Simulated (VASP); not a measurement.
# Ir3Os (Pm-3m) in VASP: single point with PBEsol

Aim: the single point of Ir3Os with PBEsol.

All numbers are computed with VASP 6.6.1; they aren't measurements. Logs are shortened: lines on timing, memory, paths and dates and some standing lists are left out, and cuts for length are marked.

**1. The cell of the first run**

Symmetry: Pm-3m, No. 221, cubic system. The conventional cell has a = 3.848 Å, b = 3.848 Å, c = 3.848 Å, α = 90.00°, β = 90.00°, γ = 90.00°. Within 3.6 Å of Os (site symmetry m-3m) lie 12 Ir at 2.72 Å. Within 3.6 Å of Ir (site symmetry 4/mmm) lie 4 Os at 2.72 Å and 8 Ir at 2.72 Å.

**2. Single point, PBEsol**

INCAR reads:

```
SYSTEM = Ir3Os
PREC     = Accurate       ! precision mode
ENCUT    = 600            ! plane-wave cutoff, eV
EDIFF    = 1E-6           ! SCF threshold, eV
ISMEAR   = 0              ! smearing method
SIGMA    = 0.05           ! smearing width, eV
LREAL    = .FALSE.        ! projectors in reciprocal space
LASPH    = .TRUE.         ! aspherical terms in the spheres
NELM     = 120            ! most SCF steps
ALGO     = Normal         ! electronic algorithm
ISIF     = 2              ! what is computed and relaxed
LWAVE    = .FALSE.        ! write WAVECAR
LCHARG   = .FALSE.        ! write CHGCAR
GGA      = PS             ! functional
NBANDS   = 26             ! bands
GGA_COMPAT= .FALSE.
```

KPOINTS reads:

```
regular mesh
0
G
  10 10 10
  0 0 0
```

POSCAR reads:

```
Ir3Os
1.0
    3.8480739300      0.0000000000      0.0000000000
    0.0000000000      3.8480739300      0.0000000000
    0.0000000000      0.0000000000      3.8480739300
Os Ir
1 3
Direct
    0.0000000000      0.0000000000      0.0000000000
    0.0000000000      0.5000000000      0.5000000000
    0.5000000000      0.5000000000      0.0000000000
    0.5000000000      0.0000000000      0.5000000000
```

Potentials or basis: VASP PAW PBE potentials, release 64 (Os, Ir).

Command:

```console
> cat potpaw_PBE.64/Os/POTCAR potpaw_PBE.64/Ir/POTCAR > POTCAR
> mpirun -np 1 vasp_std > vasp.out
```

OUTCAR:

```text
SYSTEM = Ir3Os
   PREC = Accurate
   ENCUT = 600
   EDIFF = 1E-6
   ISMEAR = 0
   LREAL = .FALSE.
   LASPH = .TRUE.
   NELM = 120
   ISIF = 2
   GGA = PS

 ion  position               nearest neighbor table
   1  0.000  0.000  0.000-   2 2.72   3 2.72   4 2.72   2 2.72   4 2.72   2 2.72   3 2.72   2 2.72
                             3 2.72   4 2.72   4 2.72   3 2.72
   2  0.000  0.500  0.500-   1 2.72   3 2.72   4 2.72   1 2.72   3 2.72   1 2.72   4 2.72   1 2.72
                             3 2.72   4 2.72   3 2.72   4 2.72
   3  0.500  0.500  0.000-   1 2.72   2 2.72   4 2.72   2 2.72   4 2.72   1 2.72   4 2.72   4 2.72
                             1 2.72   2 2.72   2 2.72   1 2.72
   4  0.500  0.000  0.500-   1 2.72   2 2.72   3 2.72   1 2.72   3 2.72   2 2.72   3 2.72   3 2.72
                             1 2.72   2 2.72   1 2.72   2 2.72

  LATTYP: Found a simple cubic cell.
 ALAT       =     3.8480739300

  Lattice vectors:

 A1 = (   3.8480739300,   0.0000000000,   0.0000000000)
 A2 = (   0.0000000000,   3.8480739300,   0.0000000000)
 A3 = (   0.0000000000,   0.0000000000,   3.8480739300)

Analysis of symmetry for initial positions (statically):
=====================================================================
 Subroutine PRICEL returns:
 Original cell was already a primitive cell.

 Routine SETGRP: Setting up the symmetry group for a
 simple cubic supercell.

 Subroutine GETGRP returns: Found 48 space group operations
 (whereof 48 operations were pure point group operations)
 out of a pool of 48 trial point group operations.

The static configuration has the point symmetry O_h .

Analysis of symmetry for dynamics (positions and initial velocities):
=====================================================================
 Subroutine PRICEL returns:
 Original cell was already a primitive cell.

 Routine SETGRP: Setting up the symmetry group for a
 simple cubic supercell.

 Subroutine GETGRP returns: Found 48 space group operations
 (whereof 48 operations were pure point group operations)
 out of a pool of 48 trial point group operations.

The dynamic configuration has the point symmetry O_h .

 Subroutine INISYM returns: Found 48 space group operations
 (whereof 48 operations are pure point group operations),
 and found     1 'primitive' translations

----------------------------------------------------------------------------------------

                                     Primitive cell

  volume of cell :      56.9810

  direct lattice vectors                    reciprocal lattice vectors
     3.848073930  0.000000000  0.000000000     0.259870267  0.000000000  0.000000000
     0.000000000  3.848073930  0.000000000     0.000000000  0.259870267  0.000000000
     0.000000000  0.000000000  3.848073930     0.000000000  0.000000000  0.259870267

  length of vectors
     3.848073930  3.848073930  3.848073930     0.259870267  0.259870267  0.259870267

  position of ions in fractional coordinates (direct lattice)
     0.000000000  0.000000000  0.000000000
     0.000000000  0.500000000  0.500000000
     0.500000000  0.500000000  0.000000000
     0.500000000  0.000000000  0.500000000

  ion indices of the primitive-cell ions
   primitive index   ion index
                 1           1
                 2           2
                 3           3
                 4           4

----------------------------------------------------------------------------------------

 KPOINTS: regular mesh

Automatic generation of k-mesh.
 Grid dimensions read from file:
 generate k-points for:   10   10   10

 Generating k-lattice:

  Cartesian coordinates                     Fractional coordinates (reciprocal lattice)
     0.025987027  0.000000000  0.000000000     0.100000000  0.000000000  0.000000000
     0.000000000  0.025987027  0.000000000     0.000000000  0.100000000  0.000000000
     0.000000000  0.000000000  0.025987027     0.000000000  0.000000000  0.100000000

  Length of vectors
     0.025987027  0.025987027  0.025987027

  Shift w.r.t. Gamma in fractional coordinates (k-lattice)
     0.000000000  0.000000000  0.000000000

 Subroutine IBZKPT returns following result:
 ===========================================

 Found     56 irreducible k-points:

 Following reciprocal coordinates:
            Coordinates               Weight
  0.000000  0.000000  0.000000      1.000000
  0.100000  0.000000  0.000000      6.000000
  0.200000  0.000000  0.000000      6.000000
  0.300000  0.000000  0.000000      6.000000
  0.400000  0.000000  0.000000      6.000000
  0.500000  0.000000  0.000000      3.000000
[... 16 lines left out ...]
  0.200000  0.100000  0.100000     24.000000
  0.300000  0.100000  0.100000     24.000000
 [... further k-points ...]
   k-points           NKPTS =     56   k-points in BZ     NKDIM =     56   number of bands    NBANDS=     26
   number of dos      NEDOS =    301   number of ions     NIONS =      4
   total plane-waves  NPLWV =  32768
   dimension x,y,z NGX =    32 NGY =   32 NGZ =   32
   dimension x,y,z NGXF=    64 NGYF=   64 NGZF=   64
   ions per type =               1   3
   NGX,Y,Z   is equivalent  to a cutoff of  13.82, 13.82, 13.82 a.u.
   NGXF,Y,Z  is equivalent  to a cutoff of  27.65, 27.65, 27.65 a.u.
 SYSTEM =  Ir3Os
   PREC   = accura    normal or accurate (medium, high low for compatibility)
   ISTART =      0    job   : 0-new  1-cont  2-samecut
   ICHARG =      2    charge: 1-file 2-atom 10-const
   ISPIN  =      1    spin polarized calculation?
   LNONCOLLINEAR =      F non collinear calculations
   LSORBIT =      F    spin-orbit coupling
   LASPH  =      T    aspherical Exc in radial PAW
   ENCUT  =  600.0 eV  44.10 Ry    6.64 a.u.   7.69  7.69  7.69*2*pi/ulx,y,z
   NELM   =    120;   NELMIN=  2; NELMDL= -5     # of ELM steps
   EDIFF  = 0.1E-05   stopping-criterion for ELM
   LREAL  =      F    real-space projection
   EDIFFG = 0.1E-04   stopping-criterion for IOM
   NSW    =      0    number of steps for IOM
   IBRION =     -1    ionic relax: 0-MD 1-quasi-New 2-CG
   NFREE  =      0    steps in history (QN), initial steepest desc. (CG)
   ISIF   =      2    stress and relaxation
   ISYM   =      2    0-nonsym 1-usesym 2-fastsym
   POTIM  = 0.5000    time-step for ionic-motion
   TEBEG  =    0.0;   TEEND  =   0.0 temperature during run
   PSTRESS=    0.0 pullay stress
   NELECT =      35.0000    total number of electrons
   NUPDOWN=      -1.0000    fix difference up-down
   EMIN   =  10.00;   EMAX   =-10.00  energy-range for DOS
   EFERMI =   0.00;   METHOD = LEGACY
   ISMEAR =     0;   SIGMA  =   0.05  broadening in eV -4-tet -1-fermi 0-gaus
   EFERMI_NEDOS =   21; number of points for ismear=-14 and -15
   IALGO  =     38    algorithm
   IMIX   =      4    mixing-type and parameters
     AMIX     =   0.40;   BMIX     =  1.00
     AMIX_MAG =   1.60;   BMIX_MAG =  1.00
  volume/ion in A,a.u.               =      14.25        96.13
  Fermi-wavevector in a.u.,A,eV,Ry     =   1.391620  2.629781 26.349141  1.936607
  Thomas-Fermi vector in A             =   2.515442
   LORBIT       =      0    0 simple, 1 ext, 2 COOP (PROOUT), +10 PAW based schemes
   GGA     = PS    functional components
   LHFCALC =     F    Hartree Fock is set to
   AEXX    =    0.0000 exact exchange contribution
   IVDW    =     0    specifies the selected vdW correction
   LEPSILON=     F    determine dielectric tensor
   LRPA    =     F    only Hartree local field effects (RPA)
 non-spin polarized calculation
 Gauss-broadening in eV      SIGMA  =   0.05
  energy-cutoff  :      600.00
  volume of cell :       56.98
 maximum number of plane-waves:      1935
 NGX is ok and might be reduce to    32
   NGX = 15   NGY = 15   NGZ = 15

 number of electron      35.0000005 magnetization

 Free energy of the ion-electron system (eV)
  ---------------------------------------------------
  ext. energy  EPLUGINS =         0.00000000
  ---------------------------------------------------
  free energy    TOTEN  =       -41.55105309 eV

  energy without entropy =      -41.54412815  energy(sigma->0) =      -41.54759062

 E-fermi :   9.8685     XC(G=0): -14.0589

 val. band max:        9.8545450800   @ k =   0.5000   0.2000   0.2000
 cond. band min:       9.8745155306   @ k =   0.4000   0.2000   0.1000
 fundamental gap:      0.0199704506
 Fermi energy:         9.8684960197

 k-point     1 :       0.0000    0.0000    0.0000
  band No.  band energies     occupation
      1      -1.1957      2.00000
      2       2.0252      2.00000
      3       2.0730      2.00000
      4       2.0730      2.00000
      5       2.6516      2.00000
      6       2.6516      2.00000
[... 18 lines left out ...]
     25      20.4594      0.00000
     26      20.4608      0.00000

 k-point     2 :       0.1000    0.0000    0.0000
  band No.  band energies     occupation
      1      -1.0463      2.00000
      2       2.1104      2.00000
      3       2.1670      2.00000
      4       2.1921      2.00000
      5       2.7171      2.00000
      6       2.7543      2.00000
[... 18 lines left out ...]
     25      19.7326      0.00000
     26      20.1276      0.00000

 k-point     3 :       0.2000    0.0000    0.0000
  band No.  band energies     occupation
      1      -0.6087      2.00000
      2       2.2825      2.00000
      3       2.4844      2.00000
      4       2.5334      2.00000
      5       2.9109      2.00000
      6       3.0605      2.00000
[... 18 lines left out ...]
     25      18.8843      0.00000
     26      19.3963      0.00000

 k-point     4 :       0.3000    0.0000    0.0000
  band No.  band energies     occupation
      1       0.0805      2.00000
      2       2.4353      2.00000
      3       2.9567      2.00000
      4       3.0379      2.00000
      5       3.2236      2.00000
      6       3.5645      2.00000
[... 18 lines left out ...]
     25      18.3128      0.00000
     26      18.8835      0.00000
[... 496 lines left out ...]
      1      -0.7570      2.00000
      2       2.3038      2.00000
      3       2.3561      2.00000
      4       2.3561      2.00000
      5       2.9224      2.00000
      6       2.9343      2.00000
[... 18 lines left out ...]
     25      19.7050      0.00000
     26      19.7051      0.00000

 k-point    23 :       0.2000    0.1000    0.1000
  band No.  band energies     occupation
      1      -0.3387      2.00000
      2       2.4983      2.00000
      3       2.6096      2.00000
      4       2.6494      2.00000
      5       3.1165      2.00000
      6       3.2497      2.00000
[... 18 lines left out ...]
     25      18.7062      0.00000
     26      18.9897      0.00000

 k-point    24 :       0.3000    0.1000    0.1000
  band No.  band energies     occupation
      1       0.3211      2.00000
      2       2.6521      2.00000
      3       3.0448      2.00000
      4       3.1095      2.00000
      5       3.4169      2.00000
      6       3.7372      2.00000
[... 18 lines left out ...]
     25      18.0692      0.00000
     26      18.3537      0.00000

 [... further k-points ...]
[... 5 lines left out ...]
  --------------------------------------------------------------------------------------
  -------------------------------------------------------------------------------------
  Total       -2.0326656     -2.0326656     -2.0326656     -0.0000000      0.0000000     -0.0000000
  in kB      -57.1539566    -57.1539566    -57.1539566     -0.0000000      0.0000000     -0.0000000
  external PRESSURE =     -57.1539566 kB  Pullay stress =       0.0000000 kB

 VOLUME and BASIS-vectors are now :
 -----------------------------------------------------------------------------
  energy-cutoff  :      600.00
  volume of cell :       56.98
      direct lattice vectors                 reciprocal lattice vectors
     3.848073930  0.000000000  0.000000000     0.259870267  0.000000000  0.000000000
     0.000000000  3.848073930  0.000000000     0.000000000  0.259870267  0.000000000
     0.000000000  0.000000000  3.848073930     0.000000000  0.000000000  0.259870267

 POSITION                                       TOTAL-FORCE (eV/Angst)
 -----------------------------------------------------------------------------------
      0.00000      0.00000      0.00000         0.000000      0.000000      0.000000
      0.00000      1.92404      1.92404         0.000000      0.000000      0.000000
      1.92404      1.92404      0.00000         0.000000      0.000000      0.000000
      1.92404      0.00000      1.92404         0.000000      0.000000      0.000000
 -----------------------------------------------------------------------------------
    total drift:                                0.000000     -0.000000     -0.000000

  FREE ENERGIE OF THE ION-ELECTRON SYSTEM (eV)
  ---------------------------------------------------
  free  energy   TOTEN  =       -41.5510530875 eV

  energy  without entropy=      -41.5441281494  energy(sigma->0) =      -41.54759062
```

It took 2.9 min on 1 thread of Intel Xeon 8481C, shared host; peak memory 0.24 GiB.

Results:

```yaml
Free_energy: -41.5511 eV
Pressure: -5.7 GPa
Band_gap_on_the_k_mesh: zero (an odd number of electrons rules out a gap without spin polarisation)
```

Levels at points of the mesh, in eV from the Fermi level:
```
           k point  band 16  band 17  band 18  band 19  band 20  band 21
(0.00, 0.00, 0.00)     1.43     1.43     1.43     1.76     1.76     1.76
(0.50, 0.00, 0.00)    -1.36    -1.36    -1.20    -0.26     0.37     1.43
(0.50, 0.50, 0.00)    -1.51    -1.41    -1.39    -0.80    -0.80     2.83
(0.50, 0.50, 0.50)    -0.67     0.86     0.86     0.86     1.44     1.44
```

Caveat: the cell stands under tension; the PAW data sets were made with another functional, which shifts forces and pressure a little; spin-orbit coupling is left out, which moves the levels of the heavy elements.
